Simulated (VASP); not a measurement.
# Cu3Pt (Pm-3m) in VASP: further runs

Runs on Cu3Pt. Level: r2SCAN. Tasks: single point.

Everything below comes from runs of VASP 6.6.1. Logs are shortened: lines on timing, memory, paths and dates and some standing lists are left out, and cuts for length are marked.

## 1. The cell of the first run

Symmetry: Pm-3m, No. 221, cubic system. The conventional cell has a = 3.710 Å, b = 3.710 Å, c = 3.710 Å, α = 90.00°, β = 90.00°, γ = 90.00°. Within 3.5 Å of Cu (site symmetry 4/mmm) lie 8 Cu at 2.62 Å and 4 Pt at 2.62 Å. Pt (site symmetry m-3m) has 12 Cu at 2.62 Å within 3.5 Å.

## 2. Single point, r2SCAN

POSCAR

```
Cu3Pt
1.0
    3.7100000000      0.0000000000      0.0000000000
    0.0000000000      3.7100000000      0.0000000000
    0.0000000000      0.0000000000      3.7100000000
Cu Pt
3 1
Direct
    0.0000000000      0.5000000000      0.5000000000
    0.5000000000      0.0000000000      0.5000000000
    0.5000000000      0.5000000000      0.0000000000
    0.0000000000      0.0000000000      0.0000000000
```

INCAR.step1

```
ALGO = Normal
EDIFF = 1E-4
ENCUT = 520
GGA = PE
ISMEAR = 0
LASPH = True
LCHARG = False
LREAL = False
LWAVE = True
NBANDS = 30
NELM = 80
PREC = Accurate
SIGMA = 0.1
```

INCAR.step2

```
ALGO = Normal
EDIFF = 1E-6
ENCUT = 520
ISIF = 2
ISMEAR = 0
ISTART = 1
LASPH = True
LCHARG = False
LMIXTAU = True
LREAL = False
LWAVE = False
METAGGA = R2SCAN
NBANDS = 30
NELM = 80
PREC = Accurate
SIGMA = 0.1
```

KPOINTS

```
k-points
0
Gamma
  6 6 6
```

Potentials or basis: VASP PAW PBE potentials, release 64 (Cu, Pt).

Launch:

```sh
$ cat potpaw_PBE.64/Cu/POTCAR potpaw_PBE.64/Pt/POTCAR > POTCAR
$ cp INCAR.step1 INCAR
$ mpirun -np 1 vasp_std > vasp.out
$ cp INCAR.step2 INCAR
$ mpirun -np 1 vasp_std > vasp.out
```

OUTCAR:

```text
EDIFF = 1E-6
   ENCUT = 520
   ISIF = 2
   ISMEAR = 0
   ISTART = 1
   LASPH = True
   LREAL = False
   METAGGA = R2SCAN
   NELM = 80
   PREC = Accurate

 ion  position               nearest neighbor table
   1  0.000  0.500  0.500-   2 2.62   3 2.62   4 2.62   3 2.62   4 2.62   2 2.62   4 2.62   4 2.62
                             2 2.62   3 2.62   3 2.62   2 2.62
   2  0.500  0.000  0.500-   1 2.62   3 2.62   4 2.62   3 2.62   4 2.62   1 2.62   3 2.62   3 2.62
                             1 2.62   4 2.62   4 2.62   1 2.62
   3  0.500  0.500  0.000-   1 2.62   2 2.62   4 2.62   1 2.62   2 2.62   2 2.62   4 2.62   2 2.62
                             1 2.62   4 2.62   1 2.62   4 2.62
   4  0.000  0.000  0.000-   1 2.62   2 2.62   3 2.62   1 2.62   2 2.62   1 2.62   3 2.62   1 2.62
                             2 2.62   3 2.62   2 2.62   3 2.62

  LATTYP: Found a simple cubic cell.
 ALAT       =     3.7100000000

  Lattice vectors:

 A1 = (   3.7100000000,   0.0000000000,   0.0000000000)
 A2 = (   0.0000000000,   3.7100000000,   0.0000000000)
 A3 = (   0.0000000000,   0.0000000000,   3.7100000000)

Analysis of symmetry for initial positions (statically):
=====================================================================
 Subroutine PRICEL returns:
 Original cell was already a primitive cell.

 Routine SETGRP: Setting up the symmetry group for a
 simple cubic supercell.

 Subroutine GETGRP returns: Found 48 space group operations
 (whereof 48 operations were pure point group operations)
 out of a pool of 48 trial point group operations.

The static configuration has the point symmetry O_h .

Analysis of symmetry for dynamics (positions and initial velocities):
=====================================================================
 Subroutine PRICEL returns:
 Original cell was already a primitive cell.

 Routine SETGRP: Setting up the symmetry group for a
 simple cubic supercell.

 Subroutine GETGRP returns: Found 48 space group operations
 (whereof 48 operations were pure point group operations)
 out of a pool of 48 trial point group operations.

The dynamic configuration has the point symmetry O_h .

 Subroutine INISYM returns: Found 48 space group operations
 (whereof 48 operations are pure point group operations),
 and found     1 'primitive' translations

----------------------------------------------------------------------------------------

                                     Primitive cell

  volume of cell :      51.0648

  direct lattice vectors                    reciprocal lattice vectors
     3.710000000  0.000000000  0.000000000     0.269541779  0.000000000  0.000000000
     0.000000000  3.710000000  0.000000000     0.000000000  0.269541779  0.000000000
     0.000000000  0.000000000  3.710000000     0.000000000  0.000000000  0.269541779

  length of vectors
     3.710000000  3.710000000  3.710000000     0.269541779  0.269541779  0.269541779

  position of ions in fractional coordinates (direct lattice)
     0.000000000  0.500000000  0.500000000
     0.500000000  0.000000000  0.500000000
     0.500000000  0.500000000  0.000000000
     0.000000000  0.000000000  0.000000000

  ion indices of the primitive-cell ions
   primitive index   ion index
                 1           1
                 2           2
                 3           3
                 4           4

----------------------------------------------------------------------------------------

 KPOINTS: k-points

Automatic generation of k-mesh.
 Grid dimensions read from file:
 generate k-points for:    6    6    6

 Generating k-lattice:

  Cartesian coordinates                     Fractional coordinates (reciprocal lattice)
     0.044923630  0.000000000  0.000000000     0.166666667  0.000000000  0.000000000
     0.000000000  0.044923630  0.000000000     0.000000000  0.166666667  0.000000000
     0.000000000  0.000000000  0.044923630     0.000000000  0.000000000  0.166666667

  Length of vectors
     0.044923630  0.044923630  0.044923630

  Shift w.r.t. Gamma in fractional coordinates (k-lattice)
     0.000000000  0.000000000  0.000000000

 Subroutine IBZKPT returns following result:
 ===========================================

 Found     20 irreducible k-points:

 Following reciprocal coordinates:
            Coordinates               Weight
  0.000000  0.000000  0.000000      1.000000
  0.166667  0.000000  0.000000      6.000000
  0.333333  0.000000  0.000000      6.000000
  0.500000  0.000000  0.000000      3.000000
  0.166667  0.166667  0.000000     12.000000
  0.333333  0.166667  0.000000     24.000000
[... 12 lines left out ...]
  0.500000  0.500000  0.333333      6.000000
  0.500000  0.500000  0.500000      1.000000
   k-points           NKPTS =     20   k-points in BZ     NKDIM =     20   number of bands    NBANDS=     30
   number of dos      NEDOS =    301   number of ions     NIONS =      4
   total plane-waves  NPLWV =  21952
[... 34 lines left out ...]
     AMIX     =   0.40;   BMIX     =  1.00
     AMIX_MAG =   1.60;   BMIX_MAG =  1.00
  volume/ion in A,a.u.               =      12.77        86.15
  Fermi-wavevector in a.u.,A,eV,Ry     =   1.545932  2.921388 32.516645  2.389906
  Thomas-Fermi vector in A             =   2.651240
   LORBIT       =      0    0 simple, 1 ext, 2 COOP (PROOUT), +10 PAW based schemes
   METAGGA = R2SCAN    functional components
   LHFCALC =     F    Hartree Fock is set to
   AEXX    =    0.0000 exact exchange contribution
   IVDW    =     0    specifies the selected vdW correction
   LEPSILON=     F    determine dielectric tensor
   LRPA    =     F    only Hartree local field effects (RPA)
 non-spin polarized calculation
 Gauss-broadening in eV      SIGMA  =   0.10
  energy-cutoff  :      520.00
  volume of cell :       51.06
 maximum number of plane-waves:      1406
 NGX is ok and might be reduce to    28
   NGX = 13   NGY = 13   NGZ = 13

 number of electron      43.0000102 magnetization

 Free energy of the ion-electron system (eV)
  ---------------------------------------------------
  ext. energy  EPLUGINS =         0.00000000
  ---------------------------------------------------
  free energy    TOTEN  =       -84.63208673 eV

  energy without entropy =      -84.62278040  energy(sigma->0) =      -84.62743356

 E-fermi :   7.8924     XC(G=0): -13.8877

 val. band max:        7.8390202890   @ k =   0.0000   0.0000   0.0000
 cond. band min:       7.9026112653   @ k =   0.5000   0.5000   0.1667
 fundamental gap:      0.0635909763
 Fermi energy:         7.8924329780

 k-point     1 :       0.0000    0.0000    0.0000
  band No.  band energies     occupation
      1      -1.4656      2.00000
      2       2.3978      2.00000
      3       2.3978      2.00000
      4       3.2697      2.00000
      5       3.2697      2.00000
      6       3.2697      2.00000
[... 22 lines left out ...]
     29      20.3338      0.00000
     30      20.3338      0.00000

 k-point     2 :       0.1667    0.0000    0.0000
  band No.  band energies     occupation
      1      -1.1080      2.00000
      2       2.5475      2.00000
      3       2.5587      2.00000
      4       3.3707      2.00000
      5       3.3922      2.00000
      6       3.3922      2.00000
[... 22 lines left out ...]
     29      19.9667      0.00000
     30      20.0777      0.00000

 k-point     3 :       0.3333    0.0000    0.0000
  band No.  band energies     occupation
      1      -0.1055      2.00000
      2       2.5669      2.00000
      3       2.9356      2.00000
      4       3.6297      2.00000
      5       3.7495      2.00000
      6       3.7495      2.00000
[... 22 lines left out ...]
     29      18.8044      0.00000
     30      19.7658      0.00000

 k-point     4 :       0.5000    0.0000    0.0000
  band No.  band energies     occupation
      1       0.9612      2.00000
      2       1.8822      2.00000
      3       3.1669      2.00000
      4       3.8259      2.00000
      5       4.1257      2.00000
      6       4.1257      2.00000
[... 484 lines left out ...]
     29      24.7719      0.00000
     30      25.0409      0.00000

 k-point    19 :       0.5000    0.5000    0.3333
  band No.  band energies     occupation
      1       2.3458      2.00000
      2       2.5076      2.00000
      3       2.5076      2.00000
      4       3.0697      2.00000
      5       4.7339      2.00000
      6       5.0552      2.00000
[... 22 lines left out ...]
     29      26.0273      0.00000
     30      26.0274      0.00000

 k-point    20 :       0.5000    0.5000    0.5000
  band No.  band energies     occupation
      1       2.3061      2.00000
      2       2.3061      2.00000
      3       2.3061      2.00000
      4       3.0389      2.00000
      5       4.9125      2.00000
      6       4.9125      2.00000
[... 22 lines left out ...]
     29      27.7089      0.00000
     30      27.7089      0.00000

------------------------ aborting loop because EDIFF is reached ----------------------------------------

  FORCE on cell =-STRESS in cart. coord.  units (eV):
  Direction    XX          YY          ZZ          XY          YZ          ZX
  --------------------------------------------------------------------------------------
  -------------------------------------------------------------------------------------
  Total       -1.0575531     -1.0575531     -1.0575531      0.0000000     -0.0000000     -0.0000000
  in kB      -33.1811185    -33.1811185    -33.1811185      0.0000000     -0.0000000     -0.0000000
  external PRESSURE =     -33.1811185 kB  Pullay stress =       0.0000000 kB

 VOLUME and BASIS-vectors are now :
 -----------------------------------------------------------------------------
  energy-cutoff  :      520.00
  volume of cell :       51.06
      direct lattice vectors                 reciprocal lattice vectors
     3.710000000  0.000000000  0.000000000     0.269541779  0.000000000  0.000000000
     0.000000000  3.710000000  0.000000000     0.000000000  0.269541779  0.000000000
     0.000000000  0.000000000  3.710000000     0.000000000  0.000000000  0.269541779

 POSITION                                       TOTAL-FORCE (eV/Angst)
 -----------------------------------------------------------------------------------
      0.00000      1.85500      1.85500         0.000000      0.000000      0.000000
      1.85500      0.00000      1.85500         0.000000      0.000000      0.000000
      1.85500      1.85500      0.00000         0.000000      0.000000      0.000000
      0.00000      0.00000      0.00000         0.000000      0.000000      0.000000
 -----------------------------------------------------------------------------------
    total drift:                                0.000000      0.000000      0.000000

  FREE ENERGIE OF THE ION-ELECTRON SYSTEM (eV)
  ---------------------------------------------------
  free  energy   TOTEN  =       -84.6320867278 eV

  energy  without entropy=      -84.6227803971  energy(sigma->0) =      -84.62743356
```

Run time: 3.4 min. Hardware: 1 thread of Intel Xeon 8259CL, shared host; peak memory 0.18 GiB.

Results:

```yaml
Free_energy: -84.6321 eV
Pressure: -3.3 GPa
Band_gap_on_the_k_mesh: zero (an odd number of electrons rules out a gap without spin polarisation)
```

Caveat: the cell stands under tension; the PAW data sets were made with another functional, which shifts forces and pressure a little; spin-orbit coupling is left out, which moves the levels of the heavy elements.

## 3. Single point, r2SCAN (12.12 Å³/atom)

This run uses another cell than the first one, of 12.12 Å³/atom.

POSCAR

```
Cu3Pt
1.0
    3.6464278706      0.0000000000      0.0000000000
    0.0000000000      3.6464278706      0.0000000000
    0.0000000000      0.0000000000      3.6464278706
Cu Pt
3 1
Direct
    0.0000000000      0.5000000000      0.5000000000
    0.5000000000      0.0000000000      0.5000000000
    0.5000000000      0.5000000000      0.0000000000
    0.0000000000      0.0000000000      0.0000000000
```

INCAR.step1

```
SYSTEM = Cu3Pt
PREC = Accurate
ENCUT = 520
ISMEAR = 0
SIGMA = 0.1
LREAL = .False.
LASPH = .True.
NELM = 80
NBANDS = 30
GGA = PE
ALGO = Normal
EDIFF = 1E-4
LWAVE = .True.
LCHARG = .False.
```

INCAR.step2

```
SYSTEM = Cu3Pt
PREC = Accurate
ENCUT = 520
EDIFF = 1E-6
ISMEAR = 0
SIGMA = 0.1
LREAL = .False.
LASPH = .True.
NELM = 80
ALGO = Normal
ISIF = 2
LWAVE = .False.
LCHARG = .True.
METAGGA = R2SCAN
LMIXTAU = .True.
LELF = .True.
LVHAR = .True.
NBANDS = 30
ISTART = 1
```

KPOINTS

```
Automatic mesh
0
Gamma
  12 12 12
  0 0 0
```

Potentials or basis: VASP PAW PBE potentials, release 64 (Cu, Pt).

Launch:

```sh
$ cat potpaw_PBE.64/Cu/POTCAR potpaw_PBE.64/Pt/POTCAR > POTCAR
$ cp INCAR.step1 INCAR
$ mpirun -np 1 vasp_std > vasp.out
$ cp INCAR.step2 INCAR
$ mpirun -np 1 vasp_std > vasp.out
```

Wall time 8.3 min (1 thread of Intel Xeon 8259CL, shared host); peak memory 0.25 GiB.

It converged, with:

| Property | Result |
| --- | --- |
| Free energy | -84.5941 eV |
| Pressure | 7.2 GPa |
| Band gap on the k mesh | zero (an odd number of electrons rules out a gap without spin polarisation) |

Levels at points of the mesh, in eV from the Fermi level:
```tsv
k point	band 18	band 19	band 20	band 21	band 22	band 23	band 24	band 25	band 26	band 27
(0.00, 0.00, 0.00)	-0.73	-0.07	-0.07	-0.07	2.03	2.03	2.03	7.83	9.94	9.94
(0.50, 0.00, 0.00)	-1.76	-1.60	-1.31	-1.20	-0.12	7.22	7.22	8.26	8.26	8.65
(0.50, 0.50, 0.00)	-1.98	-1.63	-1.63	-0.02	-0.02	0.96	2.01	9.80	11.15	11.15
(0.50, 0.50, 0.50)	-0.83	-0.83	-0.52	-0.52	-0.42	-0.42	-0.42	4.20	6.18	6.18
```

Caveat: the cell stands under pressure; the PAW data sets were made with another functional, which shifts forces and pressure a little; spin-orbit coupling is left out, which moves the levels of the heavy elements.

## 4. Single point, r2SCAN (12.87 Å³/atom)

This run uses another cell than the first one, of 12.87 Å³/atom.

POSCAR

```
Cu3Pt
1.0
    3.7201129326      0.0000000000      0.0000000000
    0.0000000000      3.7201129326      0.0000000000
    0.0000000000      0.0000000000      3.7201129326
Cu Pt
3 1
Direct
    0.0000000000      0.5000000000      0.5000000000
    0.5000000000      0.0000000000      0.5000000000
    0.5000000000      0.5000000000      0.0000000000
    0.0000000000      0.0000000000      0.0000000000
```

INCAR.step1

```
PREC = Accurate
ENCUT = 520
ISMEAR = 0
SIGMA = 0.1
LREAL = False
LASPH = True
NELM = 100
NBANDS = 30
GGA = PE
ALGO = Normal
EDIFF = 1E-4
LWAVE = True
LCHARG = False
```

INCAR.step2

```
PREC = Accurate
ENCUT = 520
EDIFF = 1E-7
ISMEAR = 0
SIGMA = 0.1
LREAL = False
LASPH = True
NELM = 100
ALGO = Normal
ISIF = 2
LWAVE = False
LCHARG = True
METAGGA = R2SCAN
LMIXTAU = True
LELF = True
LVHAR = True
NBANDS = 30
ISTART = 1
```

KPOINTS

```
regular mesh
0
Gamma
  12 12 12
```

Launch:

```sh
$ cat potpaw_PBE.64/Cu/POTCAR potpaw_PBE.64/Pt/POTCAR > POTCAR
$ cp INCAR.step1 INCAR
$ mpirun -np 1 vasp_std > vasp.out
$ cp INCAR.step2 INCAR
$ mpirun -np 1 vasp_std > vasp.out
```

It took 12 min on 1 thread of Intel Xeon 8259CL, shared host; peak memory 0.25 GiB.

Results (log left out):

```
Free energy            : -84.6145 eV
Pressure               : -4.5 GPa
Band gap on the k mesh : zero (an odd number of electrons rules out a gap without spin polarisation)
```

Levels at points of the mesh, in eV from the Fermi level:
```tsv
k point	band 20	band 21	band 22	band 23	band 24	band 25
(0.00, 0.00, 0.00)	-0.11	-0.11	2.09	2.09	2.09	7.40
(0.50, 0.00, 0.00)	-1.24	-1.13	-0.15	6.97	6.97	7.95
(0.50, 0.50, 0.00)	-1.53	-0.03	-0.03	0.85	1.89	9.50
(0.50, 0.50, 0.50)	-0.52	-0.52	-0.24	-0.24	-0.24	3.86
```

Caveat: the cell stands under tension; the PAW data sets were made with another functional, which shifts forces and pressure a little; spin-orbit coupling is left out, which moves the levels of the heavy elements.

## 5. Single point, r2SCAN (13.25 Å³/atom)

This run uses another cell than the first one, of 13.25 Å³/atom.

POSCAR

```
Cu3Pt
1.0
    3.7558854437      0.0000000000      0.0000000000
    0.0000000000      3.7558854437      0.0000000000
    0.0000000000      0.0000000000      3.7558854437
Cu Pt
3 1
Direct
    0.0000000000      0.5000000000      0.5000000000
    0.5000000000      0.0000000000      0.5000000000
    0.5000000000      0.5000000000      0.0000000000
    0.0000000000      0.0000000000      0.0000000000
```

INCAR.step1

```
  PREC = Accurate
  ENCUT = 520
  ISMEAR = 0
  SIGMA = 0.1
  LREAL = F
  LASPH = T
  NELM = 60
  NBANDS = 30
  GGA = PE
  ALGO = Normal
  EDIFF = 1E-4
  LWAVE = T
  LCHARG = F
```

INCAR.step2

```
  PREC = Accurate
  ENCUT = 520
  EDIFF = 1E-7
  ISMEAR = 0
  SIGMA = 0.1
  LREAL = F
  LASPH = T
  NELM = 60
  ALGO = Normal
  ISIF = 2
  LWAVE = F
  LCHARG = F
  METAGGA = R2SCAN
  LMIXTAU = T
  NBANDS = 30
  ISTART = 1
```

KPOINTS

```
Automatic mesh
0
Gamma
  12 12 12
```

Launch:

```sh
$ cat potpaw_PBE.64/Cu/POTCAR potpaw_PBE.64/Pt/POTCAR > POTCAR
$ cp INCAR.step1 INCAR
$ mpirun -np 1 vasp_std > vasp.out
$ cp INCAR.step2 INCAR
$ mpirun -np 1 vasp_std > vasp.out
```

It took 9.5 min on 1 thread of Intel Xeon 8259CL, shared host; peak memory 0.25 GiB.

Results (log left out):

```yaml
Free_energy: -84.5520 eV
Pressure: -9.0 GPa
Band_gap_on_the_k_mesh: zero (an odd number of electrons rules out a gap without spin polarisation)
```

Levels at points of the mesh, in eV from the Fermi level:
| k point | band 18 | band 19 | band 20 | band 21 | band 22 | band 23 | band 24 | band 25 | band 26 | band 27 |
| --- | --- | --- | --- | --- | --- | --- | --- | --- | --- | --- |
| (0.00, 0.00, 0.00) | -0.71 | -0.12 | -0.12 | -0.12 | 2.11 | 2.11 | 2.11 | 7.20 | 9.05 | 9.05 |
| (0.50, 0.00, 0.00) | -1.61 | -1.45 | -1.21 | -1.11 | -0.17 | 6.86 | 6.86 | 7.81 | 7.81 | 8.04 |
| (0.50, 0.50, 0.00) | -1.77 | -1.48 | -1.48 | -0.03 | -0.03 | 0.80 | 1.83 | 9.36 | 10.60 | 10.60 |
| (0.50, 0.50, 0.50) | -0.80 | -0.56 | -0.52 | -0.52 | -0.16 | -0.16 | -0.16 | 3.70 | 5.57 | 5.57 |

Caveat: the cell stands under tension; the PAW data sets were made with another functional, which shifts forces and pressure a little; spin-orbit coupling is left out, which moves the levels of the heavy elements.

## 6. Summary

| cell | k mesh | gap on the mesh (eV) | pressure (GPa) |
| --- | --- | --- | --- |
| a = 3.710 Å, 4 atoms | 6 × 6 × 6 | none | -3.3 |
| a = 3.646 Å, 4 atoms | 12 × 12 × 12 | none | 7.2 |
| a = 3.720 Å, 4 atoms | 12 × 12 × 12 | none | -4.5 |
| a = 3.756 Å, 4 atoms | 12 × 12 × 12 | none | -9.0 |

Alike in all rows: task single point; level r2SCAN; potentials or basis VASP PAW PBE potentials, release 64 (Cu, Pt); no spin polarisation; cutoff (eV) 520; smearing gaussian 0.1 eV.

Caveats: the PAW data sets were made with another functional, which shifts forces and pressure a little; spin-orbit coupling is left out, which moves the levels of the heavy elements; the cell stands under tension (at least some runs); the cell stands under pressure (at least some runs).

Absolute energies hang on the potentials; compare differences alone.

The gap in the log of VASP goes by the Fermi energy; the results here count the filled bands.